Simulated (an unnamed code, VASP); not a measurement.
## VBrO in two plane-wave programs

Aim: how closely do two programs agree when they are given the same cell, functional and k mesh? The cell is taken from a series of runs on this material, whose earlier steps may have relaxed, scaled, displaced or heated it; both programs get it as it stands.

Calculated with the unnamed code; plane waves, with VASP 6.6.1 beside it; PBE0.

In doubt: where a d or f shell is part filled, a hybrid can land on a higher state, so the values of those runs are not to be relied on.

## 1. The starting structure

The structure is orthorhombic, space group Pmmn (No. 59). Conventional cell: a = 3.380 Å, b = 3.775 Å, c = 8.425 Å, α = 90.00°, β = 90.00°, γ = 90.00°. Nearest to Br lie 2 V at 2.51 Å. Nearest to V lie 4 O at 1.97 to 2.09 Å and 2 Br at 2.51 Å. O has 4 V at 1.97 to 2.09 Å nearest. Farther neighbours and most contacts between anions are not listed.

## 2. The unnamed code: single point, PBE0

The unnamed code runs on its default PAW (the set named soft_2) files.

A single point takes one fixed geometry, so differences don't come from the geometry; what else differs is listed under the comparison.

Contents of input.yaml:

```yaml
crystal:
  lattice:
    - [3.38, 0.0, 0.0]
    - [0.0, 3.775, 0.0]
    - [0.0, 0.0, 8.425]
  atoms:
    - { symbol: Br, position: [0.5, 0.0, 0.6733667268] }
    - { symbol: Br, position: [0.0, 0.5, 0.3266332732] }
    - { symbol: V, position: [0.0, 0.0, 0.8939362018], spin: 1.5 }
    - { symbol: V, position: [0.5, 0.5, 0.1060637982], spin: 1.5 }
    - { symbol: O, position: [0.5, 0.0, 0.0405005] }
    - { symbol: O, position: [0.0, 0.5, 0.9594995] }
magnetization:
  spin_polarized: true
kpoints:
  mp_grid: { grid: [4, 4, 2] }
scf:
  lower_state_search: "off"
  occupations: { method: fermi_dirac, width: 0.02 }
hamiltonian:
  xc: pbe0
output:
  efg:
    contact_densities: true
    quadrupole_moments_barn: { Br: 0.2579, V: -0.052, O: -0.02558 }
  forces: false
```

Started as:

```bash
$ dft run input.yaml --threads 4 --pin off --max-ram 8192MiB --backend cpu --events-out ev --progress --plain --runs-dir out
```

Numbers of over 12 decimals in the logs are rounded to 6 here.

The program printed:

```text
Engine: dft, aarch64-unknown-linux-gnu
Pseudopotentials: kind: paw
Pseudopotential: Br, paw, valence charge 7, recommended cutoff 420 eV (normal), Br.paw
Pseudopotential: V, paw, valence charge 13, recommended cutoff 420 eV (normal), V.paw
Pseudopotential: O, paw, valence charge 6, recommended cutoff 420 eV (normal), O.paw
Functional definition: PBE0
  parameter a = 0.25
  parameter kappa = 0.804
  parameter beta = 0.066725
  exchange = (1 - a)*pbe_x(kappa = kappa, mu = beta*pi^2/3) + a*exact_x
  correlation = pbe_c(beta = beta)
Crystal: 6 atoms, lattice volume = 107.499 Å³
Basis set: ecut = 420 eV, 2099 PW (Γ)
Bands: 34, of which v1, the nominal top of the filled ones, is band 26 counted from 1 (25 counted from 0)
Symmetry: 8 space group operations
Space group: Pmmn (ITA 59), of the structure as read, at distance tolerance 4.8e-5 Å
Magnetic group: BNS 59.405 (UNI 503), of the structure as read, at distance tolerance 4.8e-5 Å
k-points: 18 of 32
Non-local potential: Br, projectors of the file, l = 0: 2, l = 1: 2, l = 2: 2
Non-local potential: V, projectors of the file, l = 0: 3, l = 1: 2, l = 2: 3, l = 3: 1
Non-local potential: O, projectors of the file, l = 0: 2, l = 1: 2, l = 2: 1
PAW form: soft (Blöchl's): semilocal exchange-correlation on the pseudo side does not see the compensation charge
PAW frozen core: Br, regenerated for the run's functional, and the local potential with it (the file was generated under x = pbe(κ = 0.804, μ = 0.219515), c = pbe(β = 0.066725))
PAW frozen core: V, regenerated for the run's functional, and the local potential with it (the file was generated under x = pbe(κ = 0.804, μ = 0.219515), c = pbe(β = 0.066725))
PAW frozen core: O, regenerated for the run's functional, and the local potential with it (the file was generated under x = pbe(κ = 0.804, μ = 0.219515), c = pbe(β = 0.066725))
PAW one-centre angular grid: Br, 110 points (default); XC on 64 Gauss nodes
PAW one-centre angular grid: V, 590 points (default); XC on 64 Gauss nodes
PAW one-centre angular grid: O, 110 points (default); XC on 64 Gauss nodes
Initial density: superposition of atomic densities (chi_scale 0.1, normalization cell, long waves kept (reshape's long-wave potential 0.08 eV rms))
Starting moments: Σ|m| = 3 μB on 2 of 6 sites
Initial wavefunctions: pseudopotential atomic-orbital guess
Functional: x = pbe(κ = 0.804, μ = 0.219515), c = pbe(β = 0.066725), warm-up for x = 0.75 pbe(κ = 0.804, μ = 0.219515) + 0.25 exact, c = pbe(β = 0.066725)
iter 1 solved again at ethr=5.19e-2 eV; its pass at ethr=1.00e-1 eV (dr2=2.70e1 eV) is discarded
SCF iter   1: F=—  HF=-12532.431298 eV  |F-HF|=—  |Δ(HF+E_count)|=         —  Δρ=7.67e-2 (↑7.67e-2 ↓3.73e-2)  dr2=2.70e1  dr2_m=6.41e-1  M=3.874 μB ∫|m|=4.288 μB  β_m=1.00  ethr=5.19e-2  ⟨swp⟩=2.0  Hψ=5736  notcnv=0
preconditioner: auto → none  [insulator: Δε(μ)=0.062 eV  Ē_g=7.589 eV  σ=0.020 eV  W_gap=0.64  n_scr=26 (ndim 8)  ℏωp=21.5 eV  f_vac=0.036  D(μ)=5.42/eV (n_scr^D=56)]
SCF iter   2: F=—  HF=-12534.999207 eV  |F-HF|=—  |Δ(HF+E_count)|=    2.57e0  Δρ=6.31e-2 (↑6.31e-2 ↓3.29e-2)  dr2=2.27e1  dr2_m=3.06e-1  M=3.895 μB ∫|m|=3.937 μB  β_m=0.30  ethr=5.19e-2  ⟨swp⟩=5.2  Hψ=3503  notcnv=0  defer=2
preconditioner: auto → Kerker (q_TF=auto, 2.417 Å⁻¹)  [metal: Δε(μ)=0.018 eV  Ē_g=10.820 eV  σ=0.020 eV  W_gap=0.22  n_scr=26 (ndim 8)  ℏωp=21.5 eV  f_vac=0.054  D(μ)=8.34/eV (n_scr^D=86)]
spin=Collinear: Kerker preconditioning applied to the charge; magnetization (m = ρ↑ − ρ↓) channel mixes plain (no charge-response kernel on spin).
SCF iter   3: F=—  HF=-12530.917778 eV  |F-HF|=—  |Δ(HF+E_count)|=    4.08e0  Δρ=1.90e-2 (↑1.90e-2 ↓1.60e-2)  dr2=2.69e0  dr2_m=2.26e-2  M=4.000 μB ∫|m|=4.117 μB  β_m=1.00  ethr=4.36e-2  ⟨swp⟩=4.7  Hψ=2978  notcnv=0  defer=26
SCF iter   4: F=—  HF=-12530.989807 eV  |F-HF|=—  |Δ(HF+E_count)|=   7.20e-2  Δρ=2.41e-2 (↑2.41e-2 ↓1.15e-2)  dr2=2.99e0  dr2_m=5.26e-2  M=4.000 μB ∫|m|=4.348 μB  β_m=1.00  ethr=5.17e-3  ⟨swp⟩=4.7  Hψ=3386  notcnv=0  defer=5
SCF iter   5: F=—  HF=-12530.740226 eV  |F-HF|=—  |Δ(HF+E_count)|=   2.50e-1  Δρ=8.88e-3 (↑8.88e-3 ↓7.57e-3)  dr2=6.35e-1  dr2_m=2.52e-3  M=4.000 μB ∫|m|=4.292 μB  β_m=1.00  ethr=5.17e-3  ⟨swp⟩=2.2  Hψ=2460  notcnv=0
SCF iter   6: F=—  HF=-12530.722849 eV  |F-HF|=—  |Δ(HF+E_count)|=   1.74e-2  Δρ=5.90e-3 (↑5.90e-3 ↓2.59e-3)  dr2=1.77e-1  dr2_m=4.26e-3  M=4.000 μB ∫|m|=4.215 μB  β_m=0.30  ethr=1.22e-3  ⟨swp⟩=4.0  Hψ=3104  notcnv=0
Mixer restart at iter 6: flushing history
spin-set hold released at iteration 6 (site moments contracting): the magnetisation degrees of freedom join the quasi-Newton model from the next iteration; the mixer history was flushed
[...]
SCF iter   4: F=—  HF=-12534.332193 eV  |F-HF|=—  |Δ(HF+E_count)|=   1.00e-2  Δρ=9.99e-4 (↑9.99e-4 ↓2.44e-4)  dr2=1.09e-3  dr2_m=3.34e-4  M=4.000 μB ∫|m|=4.126 μB  β_m=0.50  ethr=1.43e-7  ⟨swp⟩=4.5  Hψ=3717  notcnv=0
iter 5 solved again at ethr=1.29e-8 eV; its pass at ethr=1.43e-7 eV (dr2=6.72e-6 eV) is discarded
[...]
SCF 5 stopped early in 6 iterations: F = -12534.335422 eV  dr2 = 4.63e-4
hybrid outer 4: dexx = +2.622e-2 eV, tail = 1.32e-1 eV, Δε = 1.16e0 eV (about 5.87e-1 eV left of the loop's levels)
Frozen-core exchange: fock
[...]
preconditioner: auto → none  [insulator: Δε(μ)=3.218 eV  Ē_g=12.118 eV  σ=0.020 eV  W_gap=1.00  n_scr=26 (ndim 8)  ℏωp=21.5 eV  f_vac=0.073  D(μ)=0.00/eV (n_scr^D=0)]
[...]
SCF iter   6: F=—  HF=-12534.335535 eV  |F-HF|=—  |Δ(HF+E_count)|=   8.82e-7  Δρ=3.57e-6 (↑3.57e-6 ↓2.91e-6)  dr2=2.56e-6  dr2_m=7.02e-9  M=4.000 μB ∫|m|=4.111 μB  β_m=0.63  ethr=6.67e-10  ⟨swp⟩=4.0  Hψ=3183  notcnv=0
SCF iter   7: F=—  HF=-12534.335546 eV  |F-HF|=—  |Δ(HF+E_count)|=   1.11e-5  Δρ=8.11e-5 (↑8.11e-5 ↓9.06e-6)  dr2=2.32e-6  dr2_m=1.90e-6  M=4.000 μB ∫|m|=4.111 μB  β_m=0.63  ethr=3.40e-11  ⟨swp⟩=5.4  Hψ=4799  notcnv=0
SCF iter   8: F=—  HF=-12534.335546 eV  |F-HF|=—  |Δ(HF+E_count)|=   4.63e-7  Δρ=5.39e-6 (↑5.39e-6 ↓1.59e-6)  dr2=1.82e-7  dr2_m=9.93e-9  M=4.000 μB ∫|m|=4.111 μB  β_m=0.68  ethr=3.40e-11  ⟨swp⟩=4.7  Hψ=4130  notcnv=0
SCF iter   9: F=—  HF=-12534.335546 eV  |F-HF|=—  |Δ(HF+E_count)|=   2.05e-9  Δρ=1.04e-6 (↑9.93e-7 ↓1.04e-6)  dr2=1.67e-7  dr2_m=5.53e-10  M=4.000 μB ∫|m|=4.111 μB  β_m=0.68  ethr=3.40e-11  ⟨swp⟩=3.0  Hψ=2748  notcnv=0
Mixer restart at iter 9: flushing history
SCF iter  10: F=—  HF=-12534.335546 eV  |F-HF|=—  |Δ(HF+E_count)|=   3.02e-7  Δρ=7.96e-6 (↑7.96e-6 ↓3.91e-6)  dr2=1.15e-7  dr2_m=7.79e-9  M=4.000 μB ∫|m|=4.111 μB  β_m=0.68  ethr=5.29e-12  ⟨swp⟩=5.1  Hψ=4249  notcnv=0
SCF iter  11: F=-12534.335546 eV  HF=-12534.335546 eV  |F-HF|=6.94e-8  |Δ(HF+E_count)|=   6.93e-9  Δρ=5.02e-6 (↑4.70e-6 ↓5.02e-6)  dr2=7.89e-8  dr2_m=2.69e-9  M=4.000 μB ∫|m|=4.111 μB  ethr=5.29e-12  ⟨swp⟩=5.0  Hψ=3898  notcnv=0
SCF 6 converged in 11 iterations: F = -12534.335546 eV  dr2 = 7.89e-8
hybrid outer 5: dexx = +9.249e-5 eV, tail = 1.09e-6 eV, Δε = 3.23e-2 eV (about 2.89e-3 eV left of the loop's levels)
Frozen-core exchange: fock
SCF iter   1: F=—  HF=-12534.335548 eV  |F-HF|=—  |Δ(HF+E_count)|=         —  Δρ=7.71e-6 (↑7.71e-6 ↓7.53e-6)  dr2=1.49e-7  dr2_m=1.39e-8  M=4.000 μB ∫|m|=4.111 μB  β_m=0.30  ethr=4.32e-9  ⟨swp⟩=3.2  Hψ=2703  notcnv=0
preconditioner: auto → none  [insulator: Δε(μ)=3.217 eV  Ē_g=12.118 eV  σ=0.020 eV  W_gap=1.00  n_scr=26 (ndim 8)  ℏωp=21.5 eV  f_vac=0.073  D(μ)=0.00/eV (n_scr^D=0)]
iter 2 solved again at ethr=1.57e-11 eV; its pass at ethr=2.74e-10 eV (dr2=8.16e-9 eV) is discarded
SCF iter   2: F=-12534.335548 eV  HF=-12534.335548 eV  |F-HF|=1.28e-9  |Δ(HF+E_count)|=   1.88e-8  Δρ=5.77e-6 (↑5.77e-6 ↓2.34e-6)  dr2=1.23e-8  dr2_m=1.22e-8  M=4.000 μB ∫|m|=4.111 μB  ethr=1.57e-11  ⟨swp⟩=2.5  Hψ=4681  notcnv=0
SCF 7 converged in 2 iterations: F = -12534.335548 eV  dr2 = 1.23e-8
hybrid outer 6: dexx = +3.677e-8 eV, tail = 1.16e-7 eV, Δε = 3.13e-4 eV (about 4.00e-4 eV left of the loop's levels)
this state was not tested for a lower state beside it, because the functional holds exact exchange (a hybrid, or Hartree-Fock), whose exchange loop this test does not read (fock_operator); the stability check (scf.self_checks: high) cannot read this state: a pseudopotential is PAW: the check reads norm-conserving sets alone
hybrid SCF converged: 6 outer / 46 inner (+18 warm-up), last move |dexx| = 3.68e-8 eV, tail = 1.16e-7 eV
Magnetization: 4.0000 μB (28.0000 up, 24.0000 down)
Absolute magnetization: 4.1092 μB (∫|ρ↑−ρ↓|, with the PAW one-centre terms)
Spin contamination: 0.0170 ħ² per cell (⟨S²⟩ above its minimum at these occupations)
Per-site moments (μB) at R_I (Å): [(-0.0072457, 1.036137), (-0.0072457, 1.036137), (1.537946, 0.811249), (1.537946, 0.811249), (0.017533, 0.811249), (0.017533, 0.811249)]
Free energy (F): -12534.335548 eV
Frozen-core exchange: fock
Harris-Foulkes:  -12534.335548 eV  (|F-HF|=1.28e-9)
Internal energy: -12534.335548 eV  (E = F + TS)
E sigma→0 (E₀):  -12534.335548 eV
Fermi energy:    7.031606 eV
--- Per-component energies (eV) ---
  E_band       = -712.668682
  E_kinetic    = 1287.517908
  E_local      = -7006.760351  (includes V_loc(G=0)·N_el)
  E_nonlocal   = 144.559022
  E_hartree    = 3102.131615
  E_xc         = -718.570852
  E_vxc        = -558.690565  (∫ρ·V_xc dr)
  E_exx        = -183.398762  (= α·E_x^exact, valence–valence)
  E_paw        = -7073.847340  (= ΣΔE_a)
  E_vpaw       = -416.765696  (= ΣTr[D̂ρ^β])
  E_aug_tail   = 0.005477  (compensation charges beyond the density's cutoff)
  E_ewald      = -2084.875268
  E_core_change = -1.096996  (= ΣΔE_core)
  E_smearing   = -0.000000  (= −TS)
  E_closure    = -0.000000  (closes the sum)
  Σ components = -12534.335548   (vs F -12534.335548, Δ=-1.82e-12)
--- PAW observables at the nuclei: V_zz in 10²¹ V/m², potentials from the cell's mean, atoms counted from 1 ---
  atom   1  Br V_zz =   -13.741799   η = 0.2767   by run symmetry: allowed   C_q = -85.6938 MHz
            electrostatic potential = -4908.251440 V   contact ρ = 292905.809368 e/Å³   contact ρ_s (e/Å³): all electrons +0.263647, valence +0.292948
  atom   2  Br V_zz =   -13.741799   η = 0.2767   by run symmetry: allowed   C_q = -85.6938 MHz
            electrostatic potential = -4908.251440 V   contact ρ = 292905.809368 e/Å³   contact ρ_s (e/Å³): all electrons +0.263647, valence +0.292948
  atom   3  V  V_zz =    -6.287280   η = 0.7233   by run symmetry: allowed   C_q = +7.9053 MHz
            electrostatic potential = -2687.595944 V   contact ρ = 65939.453711 e/Å³   contact ρ_s (e/Å³): all electrons -1.464718, valence +1.789444
  atom   4  V  V_zz =    -6.287280   η = 0.7233   by run symmetry: allowed   C_q = +7.9053 MHz
            electrostatic potential = -2687.595944 V   contact ρ = 65939.453711 e/Å³   contact ρ_s (e/Å³): all electrons -1.464718, valence +1.789444
  atom   5  O  V_zz =    +1.803889   η = 0.0370   by run symmetry: allowed   C_q = -1.1157 MHz
            electrostatic potential = -621.886905 V   contact ρ = 2152.274708 e/Å³   contact ρ_s (e/Å³): all electrons -0.148590, valence -0.113539
  atom   6  O  V_zz =    +1.803889   η = 0.0370   by run symmetry: allowed   C_q = -1.1157 MHz
            electrostatic potential = -621.886905 V   contact ρ = 2152.274708 e/Å³   contact ρ_s (e/Å³): all electrons -0.148590, valence -0.113539
--- Band table (eV; the first three rows and the last of 36) ---
  k-point 0 ↑: bands = [... 22 lower, 3.8463, 3.9682, 4.0023, 4.3894, 4.3996, 5.0491, 9.8467, 10.1658]
  k-point 1 ↑: bands = [... 22 lower, 3.9806, 4.0270, 4.0283, 4.2090, 4.3994, 4.9838, 9.7503, 10.2614]
  k-point 2 ↑: bands = [... 22 lower, 3.8701, 3.9208, 3.9993, 4.7974, 4.8923, 4.9122, 9.1576, 9.4040]
  k-point 17 ↓: bands = [... 22 lower, 3.1600, 3.1600, 9.6803, 9.6803, 11.1527, 11.1527, 11.7666, 11.7666]
  guard bands above this table: 4 of the run's 34 bands. The solve was not asked for them (output.publish_guard_bands: true or output.eigenvalues: true publishes all)
```

It took 49 s on 4 threads of Arm Neoverse V2, shared host; peak memory 1.7 GiB.

(Part 1 of 2 ends here.)

[Lines on the potential files, build, host, timing and source positions are cut from VASP's logs without a mark.]

[Logs are printed without paths, hosts, clocks, repeated set-up lines and the standing remarks that a program may print on its own settings, such as how far it seeks lower states.]

[Hosts, paths, dates, database ids (printed as entryN), source tags and the programs' standing remarks are cut or masked in the printed files.]

[VASP runs that did not converge can be left out without a line of their own.]
